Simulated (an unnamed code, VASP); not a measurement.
# TiO2 (Rutile): VASP beside the unnamed code, part 2 of 2

One calculation is typed for both programs; each brings its own data sets. How far apart do they land? Of the first pair: The structure shown is the start of the unnamed-code relaxation below; VASP solves that cell, so the two are compared at the walk's first step.

VASP 6.6.1 and the unnamed code.

So far: Set-up; the unnamed code: relaxation, LDA; VASP: single point, LDA, start cell, pair 1.

### 3. VASP: single point, LDA, start cell, pair 1 (continued)

Level of this step: LDA, no spin polarisation; plane waves and PAW (O, Ti_sv) (VASP).

Numbers of over 12 decimals in the logs are rounded to 6 here.

From OUTCAR (step 3):

```text
ion  position               nearest neighbor table
   1  0.305  0.305  0.000-   6 1.96   6 1.96   5 2.01
   2  0.195  0.805  0.500-   5 1.96   5 1.96   6 2.01
   3  0.695  0.695  0.000-   6 1.96   6 1.96   5 2.01
   4  0.805  0.195  0.500-   5 1.96   5 1.96   6 2.01
   5  0.000  0.000  0.000-   2 1.96   4 1.96   2 1.96   4 1.96   3 2.01   1 2.01
   6  0.500  0.500  0.500-   1 1.96   1 1.96   3 1.96   3 1.96   2 2.01   4 2.01

  LATTYP: Found a simple tetragonal cell.
 ALAT       =     4.6524250000
 C/A-ratio  =     0.6354718238

 Subroutine GETGRP returns: Found 16 space group operations
 (whereof  8 operations were pure point group operations)

The static configuration has the point symmetry D_2h.
 The point group associated with its full space group is D_4h.

 Found    105 irreducible k-points:

   k-points           NKPTS =    105   k-points in BZ     NKDIM =    105   number of bands    NBANDS=     30

   dimension x,y,z NGX =    36 NGY =   36 NGZ =   24
   dimension x,y,z NGXF=    72 NGYF=   72 NGZF=   48

   ENCUT  =  520.0 eV  38.22 Ry    6.18 a.u.   8.65  8.65  5.50*2*pi/ulx,y,z

   NELECT =      48.0000    total number of electrons

 k-points in reciprocal lattice and weights: Automatic mesh
   0.00000000  0.00000000  0.00000000       0.001
   0.12500000  0.00000000  0.00000000       0.005
   0.25000000  0.00000000  0.00000000       0.005
   0.37500000  0.00000000  0.00000000       0.005
   0.50000000  0.00000000  0.00000000       0.003
   0.12500000  0.12500000  0.00000000       0.005
   0.25000000  0.12500000  0.00000000       0.010
   0.37500000  0.12500000  0.00000000       0.010
   0.50000000  0.12500000  0.00000000       0.005
[...]
0.50000000  0.37500000  0.50000000       0.005
   0.50000000  0.50000000  0.50000000       0.001

 average (electrostatic) potential at core
       1 -70.7390       2 -70.7390       3 -70.7389       4 -70.7390       5 -76.7001
       6 -76.7001

 E-fermi :   5.1245

 k-point     1 :       0.0000    0.0000    0.0000
  band No.  band energies     occupation
    ...
     20       2.3830      2.00000
     21       3.6025      2.00000
     22       3.8149      2.00000
     23       3.8149      2.00000
     24       4.2377      2.00000
     25       6.0112      0.00000
     26       6.2822      0.00000
     27       6.6023      0.00000
     28       6.6683      0.00000
     29       6.6684      0.00000
    ...

 k-point     2 :       0.1250    0.0000    0.0000
  band No.  band energies     occupation
    ...
     20       2.3905      2.00000
     21       3.5046      2.00000
     22       3.5177      2.00000
     23       3.6812      2.00000
     24       4.1935      2.00000
     25       6.1003      0.00000
     26       6.4021      0.00000
     27       6.7169      0.00000
     28       6.7271      0.00000
     29       6.7525      0.00000
    ...

 k-point     3 :       0.2500    0.0000    0.0000
  band No.  band energies     occupation
    ...
     20       2.4279      2.00000
     21       2.8275      2.00000
     22       3.2621      2.00000
     23       3.4569      2.00000
     24       4.0237      2.00000
     25       6.3025      0.00000
     26       6.6056      0.00000
     27       6.8778      0.00000
     28       6.9418      0.00000
     29       6.9955      0.00000
    ...

  Total       -4.5627222     -4.5627222     -4.8831681      0.0000000      0.0000000      0.0000000
  in kB     -114.2352596   -114.2352596   -122.2581487      0.0000000      0.0000000      0.0000000
  external PRESSURE =    -116.9095560 kB  Pullay stress =       0.0000000 kB

  energy-cutoff  :      520.00
  volume of cell :       63.99
      direct lattice vectors                 reciprocal lattice vectors
     4.652425000  0.000000000  0.000000000     0.214941670  0.000000000  0.000000000
     0.000000000  4.652425000  0.000000000     0.000000000  0.214941670  0.000000000
     0.000000000  0.000000000  2.956485000     0.000000000  0.000000000  0.338239497

 POSITION                                       TOTAL-FORCE (eV/Angst)
 -----------------------------------------------------------------------------------
      1.42120      1.42120      0.00000         0.049190      0.049190      0.000000
      0.90501      3.74742      1.47824        -0.049190      0.049190      0.000000
      3.23122      3.23122      0.00000        -0.049190     -0.049190      0.000000
      3.74742      0.90501      1.47824         0.049190     -0.049190      0.000000
      0.00000      0.00000      0.00000         0.000000     -0.000000      0.000000
      2.32621      2.32621      1.47824         0.000000     -0.000000      0.000000
 -----------------------------------------------------------------------------------
    total drift:                                0.000964      0.000964      0.001905

  FREE ENERGIE OF THE ION-ELECTRON SYSTEM (eV)
  ---------------------------------------------------
  free  energy   TOTEN  =       -58.6571790001 eV

  energy  without entropy=      -58.6571790001  energy(sigma->0) =      -58.65717900

 total charge
# of ion       s       p       d       tot
------------------------------------------
    1        1.559   3.464   0.000   5.024
    2        1.559   3.464   0.000   5.024
    3        1.559   3.464   0.000   5.024
    4        1.559   3.464   0.000   5.024
    5        2.219   6.293   1.720  10.233
    6        2.219   6.293   1.720  10.233
--------------------------------------------------
tot         10.677  26.443   3.441  40.560

[... 3 further parts left out ...]
```

The run ends at a pressure of -11.69 GPa, with forces up to 0.070 eV/Å.

### 4. Differences

Known differences besides the potentials themselves: the two LDA forms differ slightly; fixed occupations in the unnamed code, narrow Gaussian smearing in VASP; the cutoff is 420 eV in the unnamed code and 520 eV in VASP; VASP's log shows a relativistic correction to its local exchange, the unnamed code's none. Total energies have different zeros and are not compared.

Forces (eV/Å; atoms numbered as in POSCAR):

| atom | unnamed code x, y, z | VASP x, y, z |
| --- | --- | --- |
| O1 | 0.075, 0.075, 0.000 | 0.049, 0.049, 0.000 |
| O2 | -0.075, 0.075, 0.000 | -0.049, 0.049, 0.000 |
| O3 | -0.075, -0.075, 0.000 | -0.049, -0.049, 0.000 |
| O4 | 0.075, -0.075, 0.000 | 0.049, -0.049, 0.000 |
| Ti5 | 0.000, 0.000, 0.000 | 0.000, 0.000, 0.000 |
| Ti6 | 0.000, 0.000, 0.000 | 0.000, 0.000, 0.000 |

The forces differ by 17 meV/Å r.m.s., which is 52.1 % of the r.m.s. force of 0.033 eV/Å (both taken over all components).

### 5. The unnamed code: relaxation, LDA

This run makes the geometry at which the two programs are then compared.

The structure compared here is the end of the unnamed-code relaxation.

This is the run of step 2 again, met here at its other cell.

### 6. VASP: single point, LDA, cell relaxed in part, pair 2

The same cell, functional (in two slightly different forms) and mesh now go to VASP, with its own data sets.

Contents of INCAR:

```
SYSTEM = TiO2
PREC = Accurate
ENCUT = 600
EDIFF = 1E-06
NELM = 120
ISMEAR = 0
SIGMA = 0.01
LREAL = .FALSE.
ALGO = Normal
GGA = CA
NBANDS = 30
LASPH = .TRUE.
LORBIT = 11
LWAVE = .FALSE.
LCHARG = .FALSE.
ISIF = 2
GGA_COMPAT = .FALSE.
EFERMI = MIDGAP
KPAR = 2
```

Contents of POSCAR:

```
TiO2
1.0
    4.6605356125      0.0000000000      0.0000000000
    0.0000000000      4.6605356125      0.0000000000
    0.0000000000      0.0000000000      2.9462031880
O Ti
4 2
Direct
    0.3064103183      0.3064103183      0.0000000000
    0.1935896817      0.8064103183      0.5000000000
    0.6935896817      0.6935896817      0.0000000000
    0.8064103183      0.1935896817      0.5000000000
    0.0000000000      0.0000000000      0.0000000000
    0.5000000000      0.5000000000      0.5000000000
```

Contents of KPOINTS:

```
Automatic mesh
0
Gamma
8 8 12
0 0 0
```

The projector-augmented-wave data sets are O and Ti_sv (LDA family, release 64).

Launch:

```sh
$ mpirun -np 2 vasp_std
```

The log of the run:

```text
[... set-up lines as in an earlier step ...]
 entering main loop
       N       E                     dE             d eps       ncg     rms          rms(c)
DAV:   1     0.687993580553E+03    0.68799E+03   -0.26889E+04  6300   0.206E+03
DAV:   2     0.413945118433E+02   -0.64660E+03   -0.61457E+03  6732   0.578E+02
DAV:   3    -0.706230342865E+02   -0.11202E+03   -0.10925E+03  9398   0.211E+02
DAV:   4    -0.755928125517E+02   -0.49698E+01   -0.49630E+01  8760   0.455E+01
[...]
DAV:  13    -0.586664289519E+02    0.48890E-04   -0.31822E-04  8160   0.185E-01    0.805E-03
DAV:  14    -0.586664291078E+02   -0.15589E-06   -0.18074E-05  8814   0.446E-02    0.633E-03
DAV:  15    -0.586664284656E+02    0.64223E-06   -0.19989E-06  5390   0.126E-02
   1 F= -.58666428E+02 E0= -.58666428E+02  d E =0.000000E+00
```

From OUTCAR (step 6):

```text
  Total       -4.5970391     -4.5970391     -4.3948332      0.0000000      0.0000000      0.0000000
  in kB     -115.0944611   -115.0944611   -110.0319034      0.0000000      0.0000000      0.0000000
  external PRESSURE =    -113.4069419 kB  Pullay stress =       0.0000000 kB

 POSITION                                       TOTAL-FORCE (eV/Angst)
 -----------------------------------------------------------------------------------
      1.42804      1.42804      0.00000        -0.026653     -0.026653      0.000000
      0.90223      3.75830      1.47310         0.026653     -0.026653      0.000000
      3.23250      3.23250      0.00000         0.026653      0.026653      0.000000
      3.75830      0.90223      1.47310        -0.026653      0.026653      0.000000
      0.00000      0.00000      0.00000        -0.000000      0.000000      0.000000
      2.33027      2.33027      1.47310        -0.000000      0.000000      0.000000
 -----------------------------------------------------------------------------------
    total drift:                               -0.000000     -0.000000     -0.000000

  FREE ENERGIE OF THE ION-ELECTRON SYSTEM (eV)
  ---------------------------------------------------
  free  energy   TOTEN  =       -58.6664284656 eV

  energy  without entropy=      -58.6664284656  energy(sigma->0) =      -58.66642847

[... 1 part as in an earlier step ...]

[... 2 further parts left out ...]
[key lines of the parts left out:]
E-fermi :   5.1056
```

The run ends at a pressure of -11.34 GPa, with forces up to 0.038 eV/Å.

### 7. Side by side

What differs besides the data sets and the points named for the pairs above, as far as they apply: the cutoff is 420 eV in the unnamed code and 600 eV in VASP; the unnamed code's pressure holds a Pulay correction, VASP's none. Total energies have different zeros and are not compared.

The two programs side by side:

| quantity | unnamed code | VASP | difference |
| --- | --- | --- | --- |
| pressure (GPa) | -12.11 | -11.34 | -0.77 |
| gap on the k mesh (eV) | 1.857 | 1.828 | +0.029 |

The largest component of a force difference here is 27 meV/Å. A gap on the mesh is an upper bound, since the band edges may lie between its points.

### 8. What came out

| Property | Result |
| --- | --- |
| r.m.s. force difference (single point, LDA, start cell, pair 1) | 17 meV/Å |
| r.m.s. force difference (single point, LDA, cell relaxed in part, pair 2) | 18 meV/Å |
| difference in pressure (single point, LDA, cell relaxed in part, pair 2) | -0.77 GPa |

**Reading.** The r.m.s. force difference is 18 meV/Å (single point, LDA, cell relaxed in part, pair 2), beyond the 12 meV/Å picked in this series as the mark of a large difference. What causes the difference of the single point, LDA, start cell, pair 1 pair stays open here. What causes the difference of the single point, LDA, cell relaxed in part, pair 2 pair stays open here. Such differences can come from data sets, numerical settings and the points named under the comparisons, not from the functional's error against experiment.

[Lines on the potential files, build, host, timing and source positions are cut from VASP's logs without a mark.]

[Logs are printed without paths, hosts, clocks, repeated set-up lines and the standing remarks that a program may print on its own settings, such as how far it seeks lower states.]

[Hosts, paths, dates, database ids (printed as entryN), source tags and the programs' standing remarks are cut or masked in the printed files.]

[VASP runs that did not converge can be left out without a line of their own.]
